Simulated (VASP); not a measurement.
# LaMg2 (Fd-3m) in VASP: further runs

LaMg2 is run at these levels: PBEsol; tasks: single point, relaxation of cell and atoms.

Program: VASP 6.6.1. These are calculated values, not measurements. Logs are shortened: lines on timing, memory, paths and dates and some standing lists are left out, and cuts for length are marked.

### 1 The cell of the first run

Symmetry: Fd-3m, No. 227, cubic system. The conventional cell has a = 8.692 Å, b = 8.692 Å, c = 8.692 Å, α = 90.00°, β = 90.00°, γ = 90.00°. La (site symmetry -43m) has 12 Mg at 3.60 Å and 4 La at 3.76 Å within 4.7 Å. Within 4.0 Å of Mg (site symmetry -3m) lie 6 Mg at 3.07 Å and 6 La at 3.60 Å.

### 2 Single point, PBEsol

Input file INCAR:

```
SYSTEM = LaMg2
  ALGO = Normal
  EDIFF = 1E-6
  ENCUT = 520
  GGA = PS
  ISIF = 2
  ISMEAR = 0
  LASPH = .TRUE.
  LCHARG = .TRUE.
  LELF = .TRUE.
  LREAL = .FALSE.
  LVHAR = .TRUE.
  LWAVE = .FALSE.
  NBANDS = 24
  NELM = 100
  PREC = Accurate
  SIGMA = 0.3
```

Input file KPOINTS:

```
k-points
0
G
  8 8 8
  0 0 0
```

Input file POSCAR:

```
LaMg2
1.0
    0.0000000000      4.3458649723      4.3458649723
    4.3458649723      0.0000000000      4.3458649723
    4.3458649723      4.3458649723      0.0000000000
La Mg
2 4
Direct
    0.7500000000      0.7500000000      0.7500000000
    0.5000000000      0.5000000000      0.5000000000
    0.1250000000      0.1250000000      0.1250000000
    0.6250000000      0.1250000000      0.1250000000
    0.1250000000      0.1250000000      0.6250000000
    0.1250000000      0.6250000000      0.1250000000
```

Potentials or basis: VASP PAW PBE potentials, release 64 (La, Mg).

Run with:

```sh
$ cat potpaw_PBE.64/La/POTCAR potpaw_PBE.64/Mg/POTCAR > POTCAR
$ mpirun -np 1 vasp_std > vasp.out
```

OUTCAR:

```text
SYSTEM = LaMg2
   EDIFF = 1E-6
   ENCUT = 520
   GGA = PS
   ISIF = 2
   ISMEAR = 0
   LASPH = .TRUE.
   LREAL = .FALSE.
   NELM = 100
   PREC = Accurate

 ion  position               nearest neighbor table
   1  0.750  0.750  0.750-   4 3.60   6 3.60   4 3.60   5 3.60   5 3.60   6 3.60   3 3.60   3 3.60
                             3 3.60   4 3.60   5 3.60   6 3.60
   2  0.500  0.500  0.500-   5 3.60   6 3.60   4 3.60   5 3.60   4 3.60   6 3.60   3 3.60   3 3.60
                             3 3.60   4 3.60   5 3.60   6 3.60
   3  0.125  0.125  0.125-   4 3.07   5 3.07   6 3.07   5 3.07   6 3.07   4 3.07   2 3.60   1 3.60
                             2 3.60   1 3.60   2 3.60   1 3.60
   4  0.625  0.125  0.125-   3 3.07   5 3.07   6 3.07   3 3.07   5 3.07   6 3.07   1 3.60   2 3.60
                             1 3.60   2 3.60   1 3.60   2 3.60
   5  0.125  0.125  0.625-   3 3.07   3 3.07   4 3.07   6 3.07   6 3.07   4 3.07   2 3.60   1 3.60
                             2 3.60   1 3.60   1 3.60   2 3.60
   6  0.125  0.625  0.125-   3 3.07   5 3.07   3 3.07   4 3.07   5 3.07   4 3.07   2 3.60   1 3.60
                             2 3.60   1 3.60   1 3.60   2 3.60

  LATTYP: Found a face centered cubic cell.
 ALAT       =     8.6917299446

  Lattice vectors:

 A1 = (   0.0000000000,   4.3458649723,   4.3458649723)
 A2 = (   4.3458649723,   0.0000000000,   4.3458649723)
 A3 = (   4.3458649723,   4.3458649723,   0.0000000000)

Analysis of symmetry for initial positions (statically):
=====================================================================
 Subroutine PRICEL returns:
 Original cell was already a primitive cell.

 Routine SETGRP: Setting up the symmetry group for a
 face centered cubic supercell.

 Subroutine GETGRP returns: Found 48 space group operations
 (whereof 24 operations were pure point group operations)
 out of a pool of 48 trial point group operations.

The static configuration has the point symmetry T_d .
 The point group associated with its full space group is O_h .

Analysis of symmetry for dynamics (positions and initial velocities):
=====================================================================
 Subroutine PRICEL returns:
 Original cell was already a primitive cell.

 Routine SETGRP: Setting up the symmetry group for a
 face centered cubic supercell.

 Subroutine GETGRP returns: Found 48 space group operations
 (whereof 24 operations were pure point group operations)
 out of a pool of 48 trial point group operations.

The dynamic configuration has the point symmetry T_d .
 The point group associated with its full space group is O_h .

 Subroutine INISYM returns: Found 48 space group operations
 (whereof 24 operations are pure point group operations),
 and found     1 'primitive' translations

----------------------------------------------------------------------------------------

                                     Primitive cell

  volume of cell :     164.1567

  direct lattice vectors                    reciprocal lattice vectors
     0.000000000  4.345864972  4.345864972    -0.115051895  0.115051895  0.115051895
     4.345864972  0.000000000  4.345864972     0.115051895 -0.115051895  0.115051895
     4.345864972  4.345864972  0.000000000     0.115051895  0.115051895 -0.115051895

  length of vectors
     6.145981184  6.145981184  6.145981184     0.199275727  0.199275727  0.199275727

  position of ions in fractional coordinates (direct lattice)
     0.750000000  0.750000000  0.750000000
     0.500000000  0.500000000  0.500000000
     0.125000000  0.125000000  0.125000000
     0.625000000  0.125000000  0.125000000
     0.125000000  0.125000000  0.625000000
     0.125000000  0.625000000  0.125000000

  ion indices of the primitive-cell ions
   primitive index   ion index
                 1           1
                 2           2
                 3           3
                 4           4
                 5           5
                 6           6

----------------------------------------------------------------------------------------

 KPOINTS: k-points

Automatic generation of k-mesh.
 Grid dimensions read from file:
 generate k-points for:    8    8    8

 Generating k-lattice:

  Cartesian coordinates                     Fractional coordinates (reciprocal lattice)
    -0.014381487  0.014381487  0.014381487     0.125000000  0.000000000  0.000000000
     0.014381487 -0.014381487  0.014381487     0.000000000  0.125000000  0.000000000
     0.014381487  0.014381487 -0.014381487     0.000000000  0.000000000  0.125000000

  Length of vectors
     0.024909466  0.024909466  0.024909466

  Shift w.r.t. Gamma in fractional coordinates (k-lattice)
     0.000000000  0.000000000  0.000000000

 Subroutine IBZKPT returns following result:
 ===========================================

 Found     29 irreducible k-points:

 Following reciprocal coordinates:
            Coordinates               Weight
  0.000000  0.000000  0.000000      1.000000
  0.125000  0.000000  0.000000      8.000000
  0.250000  0.000000  0.000000      8.000000
  0.375000  0.000000  0.000000      8.000000
  0.500000  0.000000  0.000000      4.000000
  0.125000  0.125000  0.000000      6.000000
[... 16 lines left out ...]
  0.500000  0.250000  0.125000     48.000000
 -0.375000  0.250000  0.125000     24.000000
 [... further k-points ...]
   k-points           NKPTS =     29   k-points in BZ     NKDIM =     29   number of bands    NBANDS=     24
   number of dos      NEDOS =    301   number of ions     NIONS =      6
   total plane-waves  NPLWV = 110592
   dimension x,y,z NGX =    48 NGY =   48 NGZ =   48
   dimension x,y,z NGXF=    96 NGYF=   96 NGZF=   96
   ions per type =               2   4
   NGX,Y,Z   is equivalent  to a cutoff of  12.98, 12.98, 12.98 a.u.
   NGXF,Y,Z  is equivalent  to a cutoff of  25.97, 25.97, 25.97 a.u.
 SYSTEM =  LaMg2
   PREC   = accura    normal or accurate (medium, high low for compatibility)
   ISTART =      0    job   : 0-new  1-cont  2-samecut
   ICHARG =      2    charge: 1-file 2-atom 10-const
   ISPIN  =      1    spin polarized calculation?
   LNONCOLLINEAR =      F non collinear calculations
   LSORBIT =      F    spin-orbit coupling
   LASPH  =      T    aspherical Exc in radial PAW
[... 24 lines left out ...]
  Fermi-wavevector in a.u.,A,eV,Ry     =   0.929028  1.755609 11.743105  0.863094
  Thomas-Fermi vector in A             =   2.055268
   LORBIT       =      0    0 simple, 1 ext, 2 COOP (PROOUT), +10 PAW based schemes
   GGA     = PS    functional components
   LHFCALC =     F    Hartree Fock is set to
   AEXX    =    0.0000 exact exchange contribution
   IVDW    =     0    specifies the selected vdW correction
   LEPSILON=     F    determine dielectric tensor
   LRPA    =     F    only Hartree local field effects (RPA)
 non-spin polarized calculation
 Gauss-broadening in eV      SIGMA  =   0.30
  energy-cutoff  :      520.00
  volume of cell :      164.16
 maximum number of plane-waves:      4477
 NGX is ok and might be reduce to    48
   NGX = 23   NGY = 23   NGZ = 23

 number of electron      30.0000000 magnetization

 Free energy of the ion-electron system (eV)
  ---------------------------------------------------
  ext. energy  EPLUGINS =         0.00000000
  ---------------------------------------------------
  free energy    TOTEN  =       -18.35536242 eV

  energy without entropy =      -18.09054935  energy(sigma->0) =      -18.22295589

 E-fermi :   4.8335     XC(G=0):  -9.0950

 val. band max:        4.8328242439   @ k =   0.5000   0.1250   0.0000
 cond. band min:       4.8390777659   @ k =   0.5000   0.3750   0.1250
 fundamental gap:      0.0062535220
 Fermi energy:         4.8335359800

 k-point     1 :       0.0000    0.0000    0.0000
  band No.  band energies     occupation
      1     -28.0609      2.00000
      2     -27.9377      2.00000
      3     -11.8780      2.00000
      4     -11.8780      2.00000
      5     -11.8780      2.00000
      6     -11.5237      2.00000
[... 16 lines left out ...]
     23       6.5125      0.00000
     24       6.5125      0.00000

 k-point     2 :       0.1250    0.0000    0.0000
  band No.  band energies     occupation
      1     -28.0574      2.00000
      2     -27.9412      2.00000
      3     -11.8854      2.00000
      4     -11.8854      2.00000
      5     -11.8795      2.00000
      6     -11.5245      2.00000
[... 16 lines left out ...]
     23       6.5163      0.00000
     24       6.5515      0.00000

 k-point     3 :       0.2500    0.0000    0.0000
  band No.  band energies     occupation
      1     -28.0481      2.00000
      2     -27.9507      2.00000
      3     -11.9022      2.00000
      4     -11.9022      2.00000
      5     -11.8844      2.00000
      6     -11.5251      2.00000
[... 16 lines left out ...]
     23       6.5274      0.00000
     24       6.5619      0.00000

 k-point     4 :       0.3750    0.0000    0.0000
  band No.  band energies     occupation
      1     -28.0364      2.00000
      2     -27.9626      2.00000
      3     -11.9175      2.00000
      4     -11.9175      2.00000
      5     -11.8909      2.00000
      6     -11.5240      2.00000
[... 16 lines left out ...]
     23       6.5570      0.00000
     24       6.5575      0.00000

 k-point     5 :       0.5000    0.0000    0.0000
  band No.  band energies     occupation
      1     -28.0302      2.00000
      2     -27.9687      2.00000
      3     -11.9236      2.00000
      4     -11.9236      2.00000
      5     -11.8940      2.00000
      6     -11.5230      2.00000
[... 16 lines left out ...]
     23       6.5666      0.00000
     24       6.5722      0.00000

 k-point     6 :       0.1250    0.1250    0.0000
  band No.  band energies     occupation
      1     -28.0562      2.00000
      2     -27.9425      2.00000
      3     -11.8944      2.00000
      4     -11.8944      2.00000
      5     -11.8653      2.00000
      6     -11.5395      2.00000
[... 16 lines left out ...]
     23       6.4931      0.00000
     24       6.5657      0.00000
[... 379 lines left out ...]
 k-point    21 :       0.5000    0.5000    0.0000
  band No.  band energies     occupation
      1     -27.9996      2.00000
      2     -27.9996      2.00000
      3     -11.9710      2.00000
      4     -11.9710      2.00000
      5     -11.7112      2.00000
      6     -11.7112      2.00000
[... 16 lines left out ...]
     23       6.4987      0.00000
     24       6.4988      0.00000

 k-point    22 :       0.3750    0.2500    0.1250
  band No.  band energies     occupation
      1     -28.0396      2.00000
      2     -27.9592      2.00000
      3     -11.9415      2.00000
      4     -11.9223      2.00000
      5     -11.8371      2.00000
      6     -11.5737      2.00000
[... 16 lines left out ...]
     23       6.5303      0.00000
     24       6.5547      0.00000

 k-point    23 :       0.5000    0.2500    0.1250
  band No.  band energies     occupation
      1     -28.0279      2.00000
      2     -27.9711      2.00000
      3     -11.9631      2.00000
      4     -11.9358      2.00000
      5     -11.8191      2.00000
      6     -11.5926      2.00000
[... 16 lines left out ...]
     23       6.5715      0.00000
     24       6.6073      0.00000

 k-point    24 :      -0.3750    0.2500    0.1250
  band No.  band energies     occupation
      1     -28.0213      2.00000
      2     -27.9778      2.00000
      3     -11.9710      2.00000
      4     -11.9420      2.00000
      5     -11.8112      2.00000
      6     -11.6005      2.00000
[... 16 lines left out ...]
     23       6.5780      0.00000
     24       6.5942      0.00000

 [... further k-points ...]

------------------------ aborting loop because EDIFF is reached ----------------------------------------

  FORCE on cell =-STRESS in cart. coord.  units (eV):
  Direction    XX          YY          ZZ          XY          YZ          ZX
  --------------------------------------------------------------------------------------
  -------------------------------------------------------------------------------------
  Total        0.0005800      0.0005800      0.0005800      0.0000000      0.0000000     -0.0000000
  in kB        0.0056610      0.0056610      0.0056610      0.0000000      0.0000000     -0.0000000
  external PRESSURE =       0.0056610 kB  Pullay stress =       0.0000000 kB

 VOLUME and BASIS-vectors are now :
 -----------------------------------------------------------------------------
  energy-cutoff  :      520.00
  volume of cell :      164.16
      direct lattice vectors                 reciprocal lattice vectors
     0.000000000  4.345864972  4.345864972    -0.115051895  0.115051895  0.115051895
     4.345864972  0.000000000  4.345864972     0.115051895 -0.115051895  0.115051895
     4.345864972  4.345864972  0.000000000     0.115051895  0.115051895 -0.115051895

 POSITION                                       TOTAL-FORCE (eV/Angst)
 -----------------------------------------------------------------------------------
      6.51880      6.51880      6.51880         0.000000      0.000000      0.000000
      4.34586      4.34586      4.34586        -0.000000     -0.000000     -0.000000
      1.08647      1.08647      1.08647         0.000000      0.000000      0.000000
      1.08647      3.25940      3.25940         0.000000      0.000000      0.000000
      3.25940      3.25940      1.08647         0.000000      0.000000      0.000000
      3.25940      1.08647      3.25940         0.000000      0.000000      0.000000
 -----------------------------------------------------------------------------------
    total drift:                               -0.000000     -0.000000     -0.000000

  FREE ENERGIE OF THE ION-ELECTRON SYSTEM (eV)
  ---------------------------------------------------
  free  energy   TOTEN  =       -18.3553624242 eV

  energy  without entropy=      -18.0905493512  energy(sigma->0) =      -18.22295589
```

Run time: 2.5 min. Hardware: 1 thread of Intel Xeon Platinum 8488C (Sapphire Rapids), shared host; peak memory 0.39 GiB.

Results:

```
Free energy            : -18.3554 eV
Pressure               : 0.0 GPa
Band gap on the k mesh : zero (bands 15 and 16 overlap by 1.03 eV)
```

Levels at points of the mesh, in eV from the Fermi level:
```
           k point  band 13  band 14  band 15  band 16  band 17  band 18
(0.00, 0.00, 0.00)    -0.88    -0.88    -0.88    -0.57    -0.57    -0.57
(0.50, 0.00, 0.00)    -0.97    -0.34    -0.34     0.06     0.68     0.68
(0.50, 0.50, 0.00)    -1.21    -1.21     0.37     0.37     0.65     0.65
```

Caveat: so wide a smearing shifts energies and pressures; the PAW data sets were made with another functional, which shifts forces and pressure a little; spin-orbit coupling is left out, which moves the levels of the heavy elements.

### 3 Relaxation of cell and atoms, PBEsol

This run uses another cell than the first one, of 28.49 Å³/atom.

Input file INCAR:

```
SYSTEM = LaMg2
PREC = Accurate
ENCUT = 600
EDIFF = 1E-6
ISMEAR = 0
SIGMA = 0.3
LREAL = .False.
LASPH = .True.
NELM = 100
ALGO = Normal
ISIF = 3
LWAVE = .False.
LCHARG = .False.
GGA = PS
IBRION = 2
NSW = 100
EDIFFG = -0.002
```

Input file KPOINTS:

```
Automatic mesh
0
Gamma
  8 8 8
  0 0 0
```

POSCAR, as its differences from that of step 2:

```diff
@@ -2,5 +2,5 @@
 1.0
-    0.0000000000      4.3458649723      4.3458649723
-    4.3458649723      0.0000000000      4.3458649723
-    4.3458649723      4.3458649723      0.0000000000
+    0.0000000000      4.4050000000      4.4050000000
+    4.4050000000      0.0000000000      4.4050000000
+    4.4050000000      4.4050000000      0.0000000000
 La Mg
```

Potentials or basis: VASP PAW PBE potentials, release 64 (La, Mg).

Run with:

```sh
$ cat potpaw_PBE.64/La/POTCAR potpaw_PBE.64/Mg/POTCAR > POTCAR
$ mpirun -np 1 vasp_std > vasp.out
```

Wall time 9.7 min (1 thread of Intel Xeon Platinum 8488C (Sapphire Rapids), shared host); peak memory 0.47 GiB.

It converged, with:

| Item | Value |
| --- | --- |
| Free energy | -18.3560 eV |
| Relaxed volume | 27.37 Å³/atom |
| Relaxed cell | a = 6.147 Å, b = 6.147 Å, c = 6.147 Å, α = 60.00°, β = 60.00°, γ = 60.00° |
| Space group after relaxing (to 0.1 Å) | Fd-3m (No. 227) |
| Energy gained by relaxing | 5.1 meV/atom |
| Ionic steps | 4 |
| Pressure after relaxing | 0.0 GPa |
| Band gap on the k mesh | zero (bands 15 and 16 overlap by 1.03 eV) |

Step by step:
```csv
step,energy change (eV),largest force (eV/Å),pressure (GPa),volume (Å³)
1,0.0000,0.0000,-1.44,170.95
2,-0.0306,0.0000,-0.12,164.67
3,-0.0308,0.0000,0.02,164.10
4,-0.0308,0.0000,-0.01,164.23
```

Final structure:
```
La Mg
1.0
     0.00000    4.34654    4.34654
     4.34654    0.00000    4.34654
     4.34654    4.34654    0.00000
La Mg
2 4
Direct
  0.75000 0.75000 0.75000
  0.50000 0.50000 0.50000
  0.12500 0.12500 0.12500
  0.62500 0.12500 0.12500
  0.12500 0.12500 0.62500
  0.12500 0.62500 0.12500
```

Levels at points of the mesh, in eV from the Fermi level:
```tsv
k point	band 11	band 12	band 13	band 14	band 15	band 16	band 17	band 18	band 19
(0.00, 0.00, 0.00)	-1.05	-0.94	-0.88	-0.88	-0.88	-0.57	-0.57	-0.57	1.27
(0.50, 0.00, 0.00)	-1.80	-1.80	-0.97	-0.34	-0.34	0.06	0.68	0.68	1.44
(0.50, 0.50, 0.00)	-1.51	-1.51	-1.21	-1.21	0.37	0.37	0.65	0.65	1.34
```

Caveat: so wide a smearing shifts energies and pressures; the PAW data sets were made with another functional, which shifts forces and pressure a little; spin-orbit coupling is left out, which moves the levels of the heavy elements.

### 4 Single point, PBEsol

This run uses another cell than the first one, of 28.49 Å³/atom.

Input file INCAR:

```
SYSTEM = LaMg2
PREC = Accurate ; ENCUT = 520
EDIFF = 1E-6 ; ISMEAR = 0
SIGMA = 0.1 ; LREAL = .FALSE.
LASPH = .TRUE. ; NELM = 100
ALGO = Normal ; ISIF = 2
LWAVE = .FALSE. ; LCHARG = .TRUE.
GGA = PS ; LELF = .TRUE.
LVHAR = .TRUE. ; NBANDS = 24
```

Input file KPOINTS:

```
Automatic mesh
0
G
  4 4 4
  0 0 0
```

POSCAR is that of step 3.

Run with:

```sh
$ cat potpaw_PBE.64/La/POTCAR potpaw_PBE.64/Mg/POTCAR > POTCAR
$ mpirun -np 1 vasp_std > vasp.out
```

Run time: 1.9 min. Hardware: 1 thread of Intel Xeon Platinum 8488C (Sapphire Rapids), shared host; peak memory 0.32 GiB.

It converged, with:

| Property | Result |
| --- | --- |
| Free energy | -18.1391 eV |
| Pressure | -1.5 GPa |
| Band gap on the k mesh | zero (bands 15 and 16 overlap by 1.00 eV) |

Levels at points of the mesh, in eV from the Fermi level:
```csv
k point,band 11,band 12,band 13,band 14,band 15,band 16,band 17,band 18,band 19,band 20
"(0.00, 0.00, 0.00)",-0.98,-0.92,-0.86,-0.86,-0.86,-0.56,-0.56,-0.56,1.20,1.59
"(0.50, 0.00, 0.00)",-1.74,-1.74,-0.96,-0.30,-0.30,0.06,0.63,0.63,1.38,1.38
"(0.50, 0.50, 0.00)",-1.49,-1.49,-1.22,-1.22,0.39,0.39,0.63,0.63,1.30,1.30
```

Caveat: the PAW data sets were made with another functional, which shifts forces and pressure a little; spin-orbit coupling is left out, which moves the levels of the heavy elements.

### 5 The runs side by side

```csv
task,cell,k mesh,cutoff (eV),smearing,gap on the mesh (eV),pressure (GPa)
single point,"a = 6.146 Å, angles 60.0°, 6 atoms",8 × 8 × 8,520,gaussian 0.3 eV,none,0.0
relaxation of cell and atoms,"relaxed from a = 6.230 Å, angles 60.0°, 6 atoms",8 × 8 × 8,600,gaussian 0.3 eV,none,0.0
single point,"a = 6.230 Å, angles 60.0°, 6 atoms",4 × 4 × 4,520,gaussian 0.1 eV,none,-1.5
```

Alike in all rows: level PBEsol; potentials or basis VASP PAW PBE potentials, release 64 (La, Mg); no spin polarisation.

Caveats: the PAW data sets were made with another functional, which shifts forces and pressure a little; spin-orbit coupling is left out, which moves the levels of the heavy elements; so wide a smearing shifts energies and pressures (at least some runs).

Total energies depend on the potentials used, so only differences within one code and one set of settings carry meaning.

The gap in the log of VASP goes by the Fermi energy; the results here count the filled bands.